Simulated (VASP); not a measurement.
# NiAsRh in VASP: a series of runs, part 2 of 2

VASP 6.6.1.

**3. Relaxation of shape and atoms at fixed volume, PBEsol (11.33 Å³/atom)**

This run uses another cell than the first one, of 11.33 Å³/atom.

Contents of INCAR:

```
SYSTEM = NiAsRh
ALGO = Fast
EDIFF = 1E-7
EDIFFG = -0.01
ENCUT = 600
GGA = PS
IBRION = 2
ISIF = 4
ISMEAR = 0
LASPH = .TRUE.
LCHARG = .FALSE.
LREAL = .FALSE.
LWAVE = .FALSE.
NELM = 100
NSW = 50
PREC = Accurate
SIGMA = 0.1
```

Contents of KPOINTS:

```
k-points
0
G
  10 10 6
  0 0 0
```

Contents of POSCAR:

```
NiAsRh
1.0
    3.3931812857      0.0000000000      0.0000000000
    0.0000000000      3.3931812857      0.0000000000
    0.0000000000      0.0000000000      5.9052151327
Ni As Rh
2 2 2
Direct
    0.0000000000      0.0000000000      0.0000000000
    0.5000000000      0.5000000000      0.0000000000
    0.0000000000      0.5000000000      0.2525523584
    0.5000000000      0.0000000000      0.7474476416
    0.0000000000      0.5000000000      0.6392019025
    0.5000000000      0.0000000000      0.3607980975
```

Potentials or basis: VASP PAW PBE potentials, release 64 (Ni, As, Rh_pv).

The run is started by

```
$ cat potpaw_PBE.64/Ni/POTCAR potpaw_PBE.64/As/POTCAR potpaw_PBE.64/Rh_pv/POTCAR > POTCAR
$ mpirun -np 1 vasp_std > vasp.out
```

OUTCAR:

```text
SYSTEM = NiAsRh
   EDIFF = 1E-7
   EDIFFG = -0.01
   ENCUT = 600
   GGA = PS
   IBRION = 2
   ISIF = 4
   ISMEAR = 0
   LASPH = .TRUE.
   LREAL = .FALSE.
   NELM = 100
   NSW = 50
   PREC = Accurate

 ion  position               nearest neighbor table
   1  0.000  0.000  0.000-   3 2.26   4 2.26   3 2.26   4 2.26   2 2.40   2 2.40   2 2.40   2 2.40
                             5 2.72   6 2.72   6 2.72   5 2.72
   2  0.500  0.500  0.000-   3 2.26   4 2.26   4 2.26   3 2.26   1 2.40   1 2.40   1 2.40   1 2.40
                             5 2.72   6 2.72   5 2.72   6 2.72
   3  0.000  0.500  0.253-   1 2.26   2 2.26   1 2.26   2 2.26   5 2.28   6 2.48   6 2.48   6 2.48
                             6 2.48
   4  0.500  0.000  0.747-   1 2.26   2 2.26   2 2.26   1 2.26   6 2.28   5 2.48   5 2.48   5 2.48
                             5 2.48
   5  0.000  0.500  0.639-   3 2.28   4 2.48   4 2.48   4 2.48   4 2.48   1 2.72   2 2.72   2 2.72
                             1 2.72   6 2.91   6 2.91   6 2.91   6 2.91
   6  0.500  0.000  0.361-   4 2.28   3 2.48   3 2.48   3 2.48   3 2.48   1 2.72   1 2.72   2 2.72
                             2 2.72   5 2.91   5 2.91   5 2.91   5 2.91

  LATTYP: Found a simple tetragonal cell.
 ALAT       =     3.3931812857
 C/A-ratio  =     1.7403181957

  Lattice vectors:

 A1 = (   3.3931812857,   0.0000000000,   0.0000000000)
[... 193 lines left out ...]

  FORCE on cell =-STRESS in cart. coord.  units (eV):
  Direction    XX          YY          ZZ          XY          YZ          ZX
  --------------------------------------------------------------------------------------
  -------------------------------------------------------------------------------------
  Total       16.3373812     16.3373812     17.0727771      0.0000000      0.0000000      0.0000000
  in kB      384.9844374    384.9844374    402.3137755      0.0000000      0.0000000      0.0000000
  external PRESSURE =     390.7608834 kB  Pullay stress =       0.0000000 kB
[... 227 lines left out ...]
--------------------------------------- Ionic step        7  -------------------------------------------

 number of electron      60.0000017 magnetization

 Free energy of the ion-electron system (eV)
  ---------------------------------------------------
  ext. energy  EPLUGINS =         0.00000000
  ---------------------------------------------------
  free energy    TOTEN  =       -40.40718600 eV

  energy without entropy =      -40.40443177  energy(sigma->0) =      -40.40580888

 E-fermi :  12.8215     XC(G=0): -13.9339

 val. band max:       12.8084560491   @ k =   0.2000   0.1000   0.5000
 cond. band min:      12.8405899564   @ k =   0.1000   0.0000   0.3333
 fundamental gap:      0.0321339073
 Fermi energy:        12.8215448899

 k-point     1 :       0.0000    0.0000    0.0000
  band No.  band energies     occupation
      1     -34.0846      2.00000
      2     -33.9947      2.00000
      3     -33.9011      2.00000
      4     -33.9011      2.00000
      5     -33.7964      2.00000
      6     -33.7964      2.00000
[... 925 lines left out ...]
     35      17.5030      0.00000
     36      19.1727      0.00000

 [... further k-points ...]
[... 5 lines left out ...]
  --------------------------------------------------------------------------------------
  -------------------------------------------------------------------------------------
  Total       16.5169860     16.5169860     16.5147966      0.0000000      0.0000000      0.0000000
  in kB      389.2167588    389.2167588    389.1651686      0.0000000      0.0000000      0.0000000
  external PRESSURE =     389.1995620 kB  Pullay stress =       0.0000000 kB
[... 21 lines left out ...]
  FREE ENERGIE OF THE ION-ELECTRON SYSTEM (eV)
  ---------------------------------------------------
  free  energy   TOTEN  =       -40.4071860016 eV

  energy  without entropy=      -40.4044317658  energy(sigma->0) =      -40.40580888

 reached required accuracy - stopping structural energy minimisation
```

Wall time 12 min (1 thread of Intel Xeon 6975P-C (Granite Rapids), shared host); peak memory 0.36 GiB.

What came out:

```yaml
Free_energy: -40.4072 eV
Energy_gained_by_relaxing: 0.3 meV/atom
Ionic_steps: 7
Pressure_after_relaxing: 38.9 GPa
Band_gap_on_the_k_mesh: zero (bands 30 and 31 overlap by 1.48 eV)
```

Step by step:
```
step  energy change (eV)  largest force (eV/Å)  pressure (GPa)  volume (Å³)
   1              0.0000                0.0989           39.08        67.99
   2             -0.0010                0.0993           38.80        67.99
   3             -0.0013                0.0702           38.91        67.99
   4             -0.0015                0.0288           38.87        67.99
   5             -0.0015                0.0121           38.85        67.99
   6             -0.0015                0.0100           38.88        67.99
   7             -0.0015                0.0019           38.92        67.99
```

Final structure:
```
CELL_PARAMETERS angstrom
3.38715 0.00000 0.00000
0.00000 3.38715 0.00000
0.00000 0.00000 5.92625
ATOMIC_POSITIONS crystal
Ni 0.00000 0.00000 0.00000
Ni 0.50000 0.50000 0.00000
As 0.00000 0.50000 0.25295
As 0.50000 0.00000 0.74705
Rh 0.00000 0.50000 0.63959
Rh 0.50000 0.00000 0.36041
```

Levels at points of the mesh, in eV from the Fermi level:
```csv
k point,band 26,band 27,band 28,band 29,band 30,band 31,band 32,band 33,band 34,band 35
"(0.00, 0.00, 0.00)",-1.42,-1.42,-1.22,-1.22,-1.20,-0.42,2.92,2.92,3.24,4.51
"(0.50, 0.00, 0.00)",-1.81,-1.61,-1.61,-1.12,-1.12,0.67,0.67,4.06,4.06,5.51
"(0.50, 0.50, 0.00)",-2.03,-1.33,-1.33,-0.34,-0.34,1.33,1.33,1.40,1.40,2.76
"(0.00, 0.00, 0.50)",-1.97,-1.25,-1.20,-0.42,1.05,1.05,1.74,1.74,2.85,5.02
"(0.50, 0.00, 0.50)",-2.04,-1.37,-1.37,-1.17,-1.17,1.87,1.87,4.11,4.11,4.37
"(0.50, 0.50, 0.50)",-1.93,-1.31,-1.31,-0.85,-0.85,1.28,1.28,1.43,1.43,5.38
```

Caveat: the PAW data sets were made with another functional, which shifts forces and pressure a little.

**4. Relaxation of shape and atoms at fixed volume, PBEsol (11.72 Å³/atom)**

This run uses another cell than the first one, of 11.72 Å³/atom.

Contents of INCAR:

```
SYSTEM = NiAsRh
PREC = Accurate
ENCUT = 600
EDIFF = 1E-7
ISMEAR = 0
SIGMA = 0.1
LREAL = .FALSE.
LASPH = .TRUE.
NELM = 80
ALGO = Fast
ISIF = 4
LWAVE = .FALSE.
LCHARG = .FALSE.
GGA = PS
IBRION = 2
NSW = 50
EDIFFG = -0.01
```

Contents of KPOINTS:

```
regular mesh
0
G
  10 10 6
  0 0 0
```

Contents of POSCAR:

```
NiAsRh
1.0
    3.4364349514      0.0000000000      0.0000000000
    0.0000000000      3.4364349514      0.0000000000
    0.0000000000      0.0000000000      5.9537735902
Ni As Rh
2 2 2
Direct
    0.0000000000      0.0000000000      0.0000000000
    0.5000000000      0.5000000000      0.0000000000
    0.0000000000      0.5000000000      0.2522998501
    0.5000000000      0.0000000000      0.7477001499
    0.0000000000      0.5000000000      0.6389672030
    0.5000000000      0.0000000000      0.3610327970
```

Potentials or basis: VASP PAW PBE potentials, release 64 (Ni, As, Rh_pv).

The run is started by

```
$ cat potpaw_PBE.64/Ni/POTCAR potpaw_PBE.64/As/POTCAR potpaw_PBE.64/Rh_pv/POTCAR > POTCAR
$ mpirun -np 1 vasp_std > vasp.out
```

OUTCAR:

```text
SYSTEM = NiAsRh
   PREC = Accurate
   ENCUT = 600
   EDIFF = 1E-7
   ISMEAR = 0
   LREAL = .FALSE.
   LASPH = .TRUE.
   NELM = 80
   ISIF = 4
   GGA = PS
   IBRION = 2
   NSW = 50
   EDIFFG = -0.01

 ion  position               nearest neighbor table
   1  0.000  0.000  0.000-   3 2.28   4 2.28   3 2.28   4 2.28   2 2.43   2 2.43   2 2.43   2 2.43
                             5 2.75   6 2.75   6 2.75   5 2.75
   2  0.500  0.500  0.000-   3 2.28   4 2.28   4 2.28   3 2.28   1 2.43   1 2.43   1 2.43   1 2.43
                             5 2.75   6 2.75   5 2.75   6 2.75
   3  0.000  0.500  0.252-   1 2.28   2 2.28   1 2.28   2 2.28   5 2.30   6 2.51   6 2.51   6 2.51
                             6 2.51
   4  0.500  0.000  0.748-   1 2.28   2 2.28   2 2.28   1 2.28   6 2.30   5 2.51   5 2.51   5 2.51
                             5 2.51
   5  0.000  0.500  0.639-   3 2.30   4 2.51   4 2.51   4 2.51   4 2.51   1 2.75   2 2.75   2 2.75
                             1 2.75   6 2.94   6 2.94   6 2.94   6 2.94
   6  0.500  0.000  0.361-   4 2.30   3 2.51   3 2.51   3 2.51   3 2.51   1 2.75   1 2.75   2 2.75
                             2 2.75   5 2.94   5 2.94   5 2.94   5 2.94

  LATTYP: Found a simple tetragonal cell.
 ALAT       =     3.4364349514
 C/A-ratio  =     1.7325436606

  Lattice vectors:
[... 195 lines left out ...]

  FORCE on cell =-STRESS in cart. coord.  units (eV):
  Direction    XX          YY          ZZ          XY          YZ          ZX
  --------------------------------------------------------------------------------------
  -------------------------------------------------------------------------------------
  Total       11.4692182     11.4692182     12.1919267      0.0000000      0.0000000      0.0000000
  in kB      261.3580164    261.3580164    277.8269389      0.0000000      0.0000000      0.0000000
  external PRESSURE =     266.8476573 kB  Pullay stress =       0.0000000 kB
[... 147 lines left out ...]
--------------------------------------- Ionic step        5  -------------------------------------------

 number of electron      59.9999993 magnetization

 Free energy of the ion-electron system (eV)
  ---------------------------------------------------
  ext. energy  EPLUGINS =         0.00000000
  ---------------------------------------------------
  free energy    TOTEN  =       -40.87943203 eV

  energy without entropy =      -40.87669685  energy(sigma->0) =      -40.87806444

 E-fermi :  12.2118     XC(G=0): -13.7378

 val. band max:       12.2013246454   @ k =   0.2000   0.1000   0.5000
 cond. band min:      12.2363163023   @ k =   0.1000   0.0000   0.3333
 fundamental gap:      0.0349916570
 Fermi energy:        12.2117625357

 k-point     1 :       0.0000    0.0000    0.0000
  band No.  band energies     occupation
      1     -34.5725      2.00000
      2     -34.4935      2.00000
      3     -34.3854      2.00000
      4     -34.3854      2.00000
      5     -34.2922      2.00000
      6     -34.2922      2.00000
[... 925 lines left out ...]
     35      16.7175      0.00000
     36      18.3035      0.00000

 [... further k-points ...]
[... 5 lines left out ...]
  --------------------------------------------------------------------------------------
  -------------------------------------------------------------------------------------
  Total       11.6111547     11.6111547     11.6318037      0.0000000      0.0000000      0.0000000
  in kB      264.5924346    264.5924346    265.0629810      0.0000000      0.0000000      0.0000000
  external PRESSURE =     264.7492834 kB  Pullay stress =       0.0000000 kB
[... 21 lines left out ...]
  FREE ENERGIE OF THE ION-ELECTRON SYSTEM (eV)
  ---------------------------------------------------
  free  energy   TOTEN  =       -40.8794320308 eV

  energy  without entropy=      -40.8766968492  energy(sigma->0) =      -40.87806444

 reached required accuracy - stopping structural energy minimisation
```

OSZICAR:

```text
N       E                     dE             d eps       ncg     rms          rms(c)
DAV:   1     0.677375844942E+03    0.67738E+03   -0.34458E+04  6208   0.226E+03
[... 53 lines left out ...]
       N       E                     dE             d eps       ncg     rms          rms(c)
DAV:   1    -0.408794407428E+02   -0.19240E-04   -0.10159E-03  6260   0.249E-01    0.268E-02
RMM:   2    -0.408794350285E+02    0.57142E-05   -0.65353E-05  6552   0.782E-02    0.157E-02
RMM:   3    -0.408794327322E+02    0.22964E-05   -0.20448E-05  6167   0.350E-02    0.114E-02
RMM:   4    -0.408794321156E+02    0.61652E-06   -0.75949E-06  6101   0.258E-02    0.548E-03
RMM:   5    -0.408794320256E+02    0.90044E-07   -0.19057E-06  5748   0.984E-03    0.212E-03
RMM:   6    -0.408794320308E+02   -0.52050E-08   -0.46177E-07  4666   0.572E-03
   5 F= -.40879432E+02 E0= -.40878064E+02  d E =-.211956E-03
```

CONTCAR:

```text
NiAsRh
   1.00000000000000
     3.4302743226116355    0.0000000000000000    0.0000000000000000
     0.0000000000000000    3.4302743226116355   -0.0000000000000000
     0.0000000000000000   -0.0000000000000000    5.9751782491218757
  Ni              As              Rh
     2     2     2
Direct
     0.0000000000000000    0.0000000000000000    0.0000000000000000
     0.5000000000000000    0.5000000000000000    0.0000000000000000
     0.0000000000000000    0.5000000000000000    0.2527576055370759
     0.5000000000000000    0.0000000000000000    0.7472423944629243
     0.0000000000000000    0.5000000000000000    0.6394654676364868
     0.5000000000000000    0.0000000000000000    0.3605345323635131

  0.00000000E+00  0.00000000E+00  0.00000000E+00
  0.00000000E+00  0.00000000E+00  0.00000000E+00
  0.00000000E+00  0.00000000E+00  0.00000000E+00
  0.00000000E+00  0.00000000E+00  0.00000000E+00
  0.00000000E+00  0.00000000E+00  0.00000000E+00
  0.00000000E+00  0.00000000E+00  0.00000000E+00
```

It took 7.5 min on 1 thread of Intel Xeon 6975P-C (Granite Rapids), shared host; peak memory 0.37 GiB.

Results:

| Quantity | Value |
| --- | --- |
| Free energy | -40.8794 eV |
| Energy gained by relaxing | 0.3 meV/atom |
| Ionic steps | 5 |
| Pressure after relaxing | 26.5 GPa |
| Largest force after relaxing | 0.010 eV/Å |
| Band gap on the k mesh | zero (bands 30 and 31 overlap by 1.45 eV) |

Forces in eV/Å, atoms in the order of the input:
```
Ni   0.000  0.000  0.000
Ni   0.000  0.000  0.000
As   0.000  0.000 -0.004
As   0.000  0.000  0.004
Rh   0.000  0.000 -0.010
Rh   0.000  0.000  0.010
```

Step by step:
```tsv
step	energy change (eV)	largest force (eV/Å)	pressure (GPa)	volume (Å³)
1	0.0000	0.0939	26.68	70.31
2	-0.0012	0.0893	26.44	70.31
3	-0.0014	0.0690	26.53	70.31
4	-0.0016	0.0205	26.50	70.31
5	-0.0016	0.0096	26.47	70.31
```

Final structure:
```yaml
crystal:
  lattice:
    - [3.43027, 0.00000, 0.00000]
    - [0.00000, 3.43027, 0.00000]
    - [0.00000, 0.00000, 5.97518]
  atoms:
    - { symbol: Ni, position: [0.00000, 0.00000, 0.00000] }
    - { symbol: Ni, position: [0.50000, 0.50000, 0.00000] }
    - { symbol: As, position: [0.00000, 0.50000, 0.25276] }
    - { symbol: As, position: [0.50000, 0.00000, 0.74724] }
    - { symbol: Rh, position: [0.00000, 0.50000, 0.63947] }
    - { symbol: Rh, position: [0.50000, 0.00000, 0.36053] }
```

Caveat: the PAW data sets were made with another functional, which shifts forces and pressure a little. Spin polarisation is off, so any magnetic state and its effect on volume and gap are missing.

**5. Overview**

| task | cell | cutoff (eV) | gap on the mesh (eV) | pressure (GPa) | largest force (eV/Å) |
| --- | --- | --- | --- | --- | --- |
| single point | a = 3.718, b = 3.518, c = 6.034 Å, 6 atoms, atomic positions A | 520 | none | -3.1 | 0.13 |
| relaxation of shape and atoms at fixed volume | relaxed from a = 3.393, b = 3.393, c = 5.905 Å, 6 atoms, atomic positions B | 600 | none | 38.9 | - |
| relaxation of shape and atoms at fixed volume | relaxed from a = 3.436, b = 3.436, c = 5.954 Å, 6 atoms, atomic positions C | 600 | none | 26.5 | 0.01 |

Alike in all rows: level PBEsol; potentials or basis VASP PAW PBE potentials, release 64 (Ni, As, Rh_pv); no spin polarisation; k mesh 10 × 10 × 6; smearing gaussian 0.1 eV.

Caveats: the PAW data sets were made with another functional, which shifts forces and pressure a little; the stress differs along the axes, from -8 to 0 GPa (at least some runs).

Absolute energies hang on the potentials; compare differences alone.

The gap in the log of VASP goes by the Fermi energy; the results here count the filled bands.